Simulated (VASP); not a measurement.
# LaBi (Fm-3m) in VASP: a series of runs

The runs below take LaBi through single point, with PBEsol.

Program: VASP 6.6.1. These are calculated values, not measurements. Logs are shortened: lines on timing, memory, paths and dates and some standing lists are left out, and cuts for length are marked.

### Step 1. The cell of the first run

The structure is cubic, space group Fm-3m (No. 225). The conventional cell has a = 6.414 Å, b = 6.414 Å, c = 6.414 Å, α = 90.00°, β = 90.00°, γ = 90.00°. Within 4.2 Å of La (site symmetry m-3m) lie 6 Bi at 3.21 Å. Bi (site symmetry m-3m) has 6 La at 3.21 Å within 4.2 Å.

### Step 2. Single point, PBEsol

File INCAR:

```
  PREC = Accurate
  ENCUT = 520
  EDIFF = 1E-6
  ISMEAR = -1
  SIGMA = 0.1
  LREAL = False
  LASPH = True
  NELM = 80
  ALGO = Normal
  ISIF = 2
  LWAVE = False
  LCHARG = True
  GGA = PS
  LELF = True
  LVHAR = True
  NBANDS = 20
```

File KPOINTS:

```
regular mesh
0
Gamma
  12 12 12
```

File POSCAR:

```
LaBi
1.0
    0.0000000000      3.2071364366      3.2071364366
    3.2071364366      0.0000000000      3.2071364366
    3.2071364366      3.2071364366      0.0000000000
La Bi
1 1
Direct
    0.0000000000      0.0000000000      0.0000000000
    0.5000000000      0.5000000000      0.5000000000
```

Potentials or basis: VASP PAW PBE potentials, release 64 (La, Bi_d).

The run is started by

```bash
$ cat potpaw_PBE.64/La/POTCAR potpaw_PBE.64/Bi_d/POTCAR > POTCAR
$ mpirun -np 1 vasp_std > vasp.out
```

OUTCAR:

```text
PREC = Accurate
   ENCUT = 520
   EDIFF = 1E-6
   ISMEAR = -1
   LREAL = False
   LASPH = True
   NELM = 80
   ISIF = 2
   GGA = PS

 ion  position               nearest neighbor table
   1  0.000  0.000  0.000-   2 3.21   2 3.21   2 3.21   2 3.21   2 3.21   2 3.21
   2  0.500  0.500  0.500-   1 3.21   1 3.21   1 3.21   1 3.21   1 3.21   1 3.21

  LATTYP: Found a face centered cubic cell.
 ALAT       =     6.4142728732

  Lattice vectors:

 A1 = (   0.0000000000,   3.2071364366,   3.2071364366)
 A2 = (   3.2071364366,   0.0000000000,   3.2071364366)
 A3 = (   3.2071364366,   3.2071364366,   0.0000000000)

Analysis of symmetry for initial positions (statically):
=====================================================================
 Subroutine PRICEL returns:
 Original cell was already a primitive cell.

 Routine SETGRP: Setting up the symmetry group for a
 face centered cubic supercell.

 Subroutine GETGRP returns: Found 48 space group operations
 (whereof 48 operations were pure point group operations)
 out of a pool of 48 trial point group operations.

The static configuration has the point symmetry O_h .

Analysis of symmetry for dynamics (positions and initial velocities):
=====================================================================
 Subroutine PRICEL returns:
 Original cell was already a primitive cell.

 Routine SETGRP: Setting up the symmetry group for a
 face centered cubic supercell.

 Subroutine GETGRP returns: Found 48 space group operations
 (whereof 48 operations were pure point group operations)
 out of a pool of 48 trial point group operations.

The dynamic configuration has the point symmetry O_h .

 Subroutine INISYM returns: Found 48 space group operations
 (whereof 48 operations are pure point group operations),
 and found     1 'primitive' translations

----------------------------------------------------------------------------------------

                                     Primitive cell

  volume of cell :      65.9754

  direct lattice vectors                    reciprocal lattice vectors
     0.000000000  3.207136437  3.207136437    -0.155902317  0.155902317  0.155902317
     3.207136437  0.000000000  3.207136437     0.155902317 -0.155902317  0.155902317
     3.207136437  3.207136437  0.000000000     0.155902317  0.155902317 -0.155902317

  length of vectors
     4.535575845  4.535575845  4.535575845     0.270030733  0.270030733  0.270030733

  position of ions in fractional coordinates (direct lattice)
     0.000000000  0.000000000  0.000000000
     0.500000000  0.500000000  0.500000000

  ion indices of the primitive-cell ions
   primitive index   ion index
                 1           1
                 2           2

----------------------------------------------------------------------------------------

 KPOINTS: regular mesh

Automatic generation of k-mesh.
 Grid dimensions read from file:
 generate k-points for:   12   12   12

 Generating k-lattice:

  Cartesian coordinates                     Fractional coordinates (reciprocal lattice)
    -0.012991860  0.012991860  0.012991860     0.083333333  0.000000000  0.000000000
     0.012991860 -0.012991860  0.012991860     0.000000000  0.083333333  0.000000000
     0.012991860  0.012991860 -0.012991860     0.000000000  0.000000000  0.083333333

  Length of vectors
     0.022502561  0.022502561  0.022502561

  Shift w.r.t. Gamma in fractional coordinates (k-lattice)
     0.000000000  0.000000000  0.000000000

 Subroutine IBZKPT returns following result:
 ===========================================

 Found     72 irreducible k-points:

 Following reciprocal coordinates:
            Coordinates               Weight
  0.000000  0.000000  0.000000      1.000000
  0.083333  0.000000  0.000000      8.000000
  0.166667  0.000000  0.000000      8.000000
  0.250000  0.000000  0.000000      8.000000
  0.333333  0.000000  0.000000      8.000000
  0.416667  0.000000  0.000000      8.000000
[... 16 lines left out ...]
  0.500000  0.166667  0.000000     24.000000
 -0.416667  0.166667  0.000000     24.000000
 [... further k-points ...]
   k-points           NKPTS =     72   k-points in BZ     NKDIM =     72   number of bands    NBANDS=     20
   number of dos      NEDOS =    301   number of ions     NIONS =      2
   total plane-waves  NPLWV =  46656
   dimension x,y,z NGX =    36 NGY =   36 NGZ =   36
   dimension x,y,z NGXF=    72 NGYF=   72 NGZF=   72
   ions per type =               1   1
   NGX,Y,Z   is equivalent  to a cutoff of  13.20, 13.20, 13.20 a.u.
   NGXF,Y,Z  is equivalent  to a cutoff of  26.39, 26.39, 26.39 a.u.
 SYSTEM =  unknown system
   PREC   = accura    normal or accurate (medium, high low for compatibility)
   ISTART =      0    job   : 0-new  1-cont  2-samecut
   ICHARG =      2    charge: 1-file 2-atom 10-const
   ISPIN  =      1    spin polarized calculation?
   LNONCOLLINEAR =      F non collinear calculations
   LSORBIT =      F    spin-orbit coupling
   LASPH  =      T    aspherical Exc in radial PAW
   ENCUT  =  520.0 eV  38.22 Ry    6.18 a.u.   8.43  8.43  8.43*2*pi/ulx,y,z
   NELM   =     80;   NELMIN=  2; NELMDL= -5     # of ELM steps
   EDIFF  = 0.1E-05   stopping-criterion for ELM
   LREAL  =      F    real-space projection
   EDIFFG = 0.1E-04   stopping-criterion for IOM
   NSW    =      0    number of steps for IOM
   IBRION =     -1    ionic relax: 0-MD 1-quasi-New 2-CG
   NFREE  =      0    steps in history (QN), initial steepest desc. (CG)
   ISIF   =      2    stress and relaxation
   ISYM   =      2    0-nonsym 1-usesym 2-fastsym
   POTIM  = 0.5000    time-step for ionic-motion
   TEBEG  =    0.0;   TEEND  =   0.0 temperature during run
   PSTRESS=    0.0 pullay stress
   NELECT =      26.0000    total number of electrons
   NUPDOWN=      -1.0000    fix difference up-down
   EMIN   =  10.00;   EMAX   =-10.00  energy-range for DOS
   EFERMI =   0.00;   METHOD = LEGACY
   ISMEAR =    -1;   SIGMA  =   0.10  broadening in eV -4-tet -1-fermi 0-gaus
   EFERMI_NEDOS =   21; number of points for ismear=-14 and -15
   IALGO  =     38    algorithm
   IMIX   =      4    mixing-type and parameters
     AMIX     =   0.40;   BMIX     =  1.00
     AMIX_MAG =   1.60;   BMIX_MAG =  1.00
  volume/ion in A,a.u.               =      32.99       222.61
  Fermi-wavevector in a.u.,A,eV,Ry     =   1.200250  2.268144 19.600566  1.440601
  Thomas-Fermi vector in A             =   2.336091
   LORBIT       =      0    0 simple, 1 ext, 2 COOP (PROOUT), +10 PAW based schemes
   GGA     = PS    functional components
   LHFCALC =     F    Hartree Fock is set to
   AEXX    =    0.0000 exact exchange contribution
   IVDW    =     0    specifies the selected vdW correction
   LEPSILON=     F    determine dielectric tensor
   LRPA    =     F    only Hartree local field effects (RPA)
 non-spin polarized calculation
  energy-cutoff  :      520.00
  volume of cell :       65.98
 maximum number of plane-waves:      1807
 NGX is ok and might be reduce to    36
   NGX = 17   NGY = 17   NGZ = 17

 number of electron      26.0000004 magnetization

 Free energy of the ion-electron system (eV)
  ---------------------------------------------------
  ext. energy  EPLUGINS =         0.00000000
  ---------------------------------------------------
  free energy    TOTEN  =       -11.73274157 eV

  energy without entropy =      -11.72059151  energy(sigma->0) =      -11.72666654

 E-fermi :   7.5332     XC(G=0): -10.0366

 val. band max:        7.5304576751   @ k =   0.0833   0.0000   0.0000
 cond. band min:       7.6108799505   @ k =   0.0833   0.0833   0.0000
 fundamental gap:      0.0804222754
 Fermi energy:         7.5332303147

 k-point     1 :       0.0000    0.0000    0.0000
  band No.  band energies     occupation
      1     -24.9668      2.00000
      2     -14.2020      2.00000
      3     -14.2020      2.00000
      4     -14.1381      2.00000
      5     -14.1381      2.00000
      6     -14.1381      2.00000
[... 12 lines left out ...]
     19       9.6940      0.00000
     20       9.9993      0.00000

 k-point     2 :       0.0833    0.0000    0.0000
  band No.  band energies     occupation
      1     -24.9651      2.00000
      2     -14.2037      2.00000
      3     -14.2037      2.00000
      4     -14.1381      2.00000
      5     -14.1376      2.00000
      6     -14.1376      2.00000
[... 12 lines left out ...]
     19       9.7385      0.00000
     20      10.0063      0.00000

 k-point     3 :       0.1667    0.0000    0.0000
  band No.  band energies     occupation
      1     -24.9606      2.00000
      2     -14.2086      2.00000
      3     -14.2086      2.00000
      4     -14.1381      2.00000
      5     -14.1361      2.00000
      6     -14.1361      2.00000
[... 12 lines left out ...]
     19       9.8381      0.00000
     20      10.0070      0.00000

 k-point     4 :       0.2500    0.0000    0.0000
  band No.  band energies     occupation
      1     -24.9544      2.00000
      2     -14.2154      2.00000
      3     -14.2154      2.00000
      4     -14.1382      2.00000
      5     -14.1339      2.00000
      6     -14.1339      2.00000
[... 12 lines left out ...]
     19       9.8819      0.00000
     20      10.0067      0.00000

 k-point     5 :       0.3333    0.0000    0.0000
  band No.  band energies     occupation
      1     -24.9482      2.00000
      2     -14.2222      2.00000
      3     -14.2222      2.00000
      4     -14.1383      2.00000
      5     -14.1316      2.00000
      6     -14.1316      2.00000
[... 12 lines left out ...]
     19       9.9341      0.00000
     20      10.0104      0.00000
[... 353 lines left out ...]
      6     -14.1303      2.00000
[... 12 lines left out ...]
     19       9.9077      0.00000
     20      10.0345      0.00000

 k-point    22 :       0.4167    0.1667    0.0000
  band No.  band energies     occupation
      1     -24.9444      2.00000
      2     -14.2192      2.00000
      3     -14.2133      2.00000
      4     -14.1384      2.00000
      5     -14.1305      2.00000
      6     -14.1284      2.00000
[... 12 lines left out ...]
     19       9.9431      0.00000
     20      10.0155      0.00000

 k-point    23 :       0.5000    0.1667    0.0000
  band No.  band energies     occupation
      1     -24.9413      2.00000
      2     -14.2205      2.00000
      3     -14.2174      2.00000
      4     -14.1372      2.00000
      5     -14.1301      2.00000
      6     -14.1276      2.00000
[... 12 lines left out ...]
     19       9.9599      0.00000
     20      10.0007      0.00000

 k-point    24 :      -0.4167    0.1667    0.0000
  band No.  band energies     occupation
      1     -24.9408      2.00000
      2     -14.2260      2.00000
      3     -14.2146      2.00000
      4     -14.1363      2.00000
      5     -14.1302      2.00000
      6     -14.1280      2.00000
[... 12 lines left out ...]
     19       9.9622      0.00000
     20       9.9903      0.00000

 [... further k-points ...]
[... 5 lines left out ...]
  --------------------------------------------------------------------------------------
  -------------------------------------------------------------------------------------
  Total        1.5989349      1.5989349      1.5989349      0.0000000     -0.0000000      0.0000000
  in kB       38.8292561     38.8292561     38.8292561      0.0000000     -0.0000000      0.0000000
  external PRESSURE =      38.8292561 kB  Pullay stress =       0.0000000 kB

 VOLUME and BASIS-vectors are now :
 -----------------------------------------------------------------------------
  energy-cutoff  :      520.00
  volume of cell :       65.98
      direct lattice vectors                 reciprocal lattice vectors
     0.000000000  3.207136437  3.207136437    -0.155902317  0.155902317  0.155902317
     3.207136437  0.000000000  3.207136437     0.155902317 -0.155902317  0.155902317
     3.207136437  3.207136437  0.000000000     0.155902317  0.155902317 -0.155902317

 POSITION                                       TOTAL-FORCE (eV/Angst)
 -----------------------------------------------------------------------------------
      0.00000      0.00000      0.00000         0.000000      0.000000      0.000000
      3.20714      3.20714      3.20714        -0.000000     -0.000000     -0.000000
 -----------------------------------------------------------------------------------
    total drift:                                0.000000      0.000000      0.000000

  FREE ENERGIE OF THE ION-ELECTRON SYSTEM (eV)
  ---------------------------------------------------
  free  energy   TOTEN  =       -11.7327415661 eV

  energy  without entropy=      -11.7205915110  energy(sigma->0) =      -11.72666654
```

Run time: 54 s. Hardware: 1 thread of Intel Xeon 6975P-C (Granite Rapids), shared host; peak memory 0.28 GiB.

Results:

| Quantity | Value |
| --- | --- |
| Free energy | -11.7327 eV |
| Pressure | 3.9 GPa |
| Band gap on the k mesh | zero (bands 13 and 14 overlap by 0.57 eV) |

Levels at points of the mesh, in eV from the Fermi level:
| k point | band 10 | band 11 | band 12 | band 13 | band 14 | band 15 | band 16 | band 17 |
| --- | --- | --- | --- | --- | --- | --- | --- | --- |
| (0.00, 0.00, 0.00) | -10.72 | 0.29 | 0.29 | 0.29 | 1.18 | 1.18 | 1.18 | 1.98 |
| (0.50, 0.00, 0.00) | -9.42 | -3.55 | -1.82 | -1.82 | 1.86 | 2.17 | 2.17 | 2.39 |
| (0.50, 0.50, 0.00) | -10.27 | -1.61 | -0.44 | -0.24 | -0.24 | 2.21 | 2.25 | 2.30 |

Caveat: the cell stands under pressure; the PAW data sets were made with another functional, which shifts forces and pressure a little; spin-orbit coupling is left out, which moves the levels of the heavy elements.

### Step 3. Single point, PBEsol

This run uses another cell than the first one, of 34.01 Å³/atom.

File INCAR:

```
SYSTEM = LaBi
PREC = Accurate
ENCUT = 520
EDIFF = 1E-6
ISMEAR = -1
SIGMA = 0.1
LREAL = .FALSE.
LASPH = .TRUE.
NELM = 60
ALGO = Normal
ISIF = 2
LWAVE = .FALSE.
LCHARG = .TRUE.
GGA = PS
LELF = .TRUE.
LVHAR = .TRUE.
NBANDS = 20
```

File KPOINTS:

```
regular mesh
0
G
  12 12 12
  0 0 0
```

File POSCAR:

```
LaBi
1.0
    0.0000000000      3.2399696870      3.2399696870
    3.2399696870      0.0000000000      3.2399696870
    3.2399696870      3.2399696870      0.0000000000
La Bi
1 1
Direct
    0.0000000000      0.0000000000      0.0000000000
    0.5000000000      0.5000000000      0.5000000000
```

Potentials or basis: VASP PAW PBE potentials, release 64 (La, Bi_d).

The run is started by

```bash
$ cat potpaw_PBE.64/La/POTCAR potpaw_PBE.64/Bi_d/POTCAR > POTCAR
$ mpirun -np 1 vasp_std > vasp.out
```

It took 56 s on 1 thread of Intel Xeon 6975P-C (Granite Rapids), shared host; peak memory 0.28 GiB.

Results (log left out):

| Quantity | Value |
| --- | --- |
| Free energy | -11.7700 eV |
| Pressure | 1.9 GPa |
| Band gap on the k mesh | zero (bands 13 and 14 overlap by 0.57 eV) |

Levels at points of the mesh, in eV from the Fermi level:
| k point | band 11 | band 12 | band 13 | band 14 | band 15 | band 16 |
| --- | --- | --- | --- | --- | --- | --- |
| (0.00, 0.00, 0.00) | 0.26 | 0.26 | 0.26 | 1.17 | 1.17 | 1.17 |
| (0.50, 0.00, 0.00) | -3.47 | -1.77 | -1.77 | 1.80 | 2.07 | 2.07 |
| (0.50, 0.50, 0.00) | -1.64 | -0.38 | -0.28 | -0.28 | 2.11 | 2.14 |

Caveat: the PAW data sets were made with another functional, which shifts forces and pressure a little; spin-orbit coupling is left out, which moves the levels of the heavy elements.
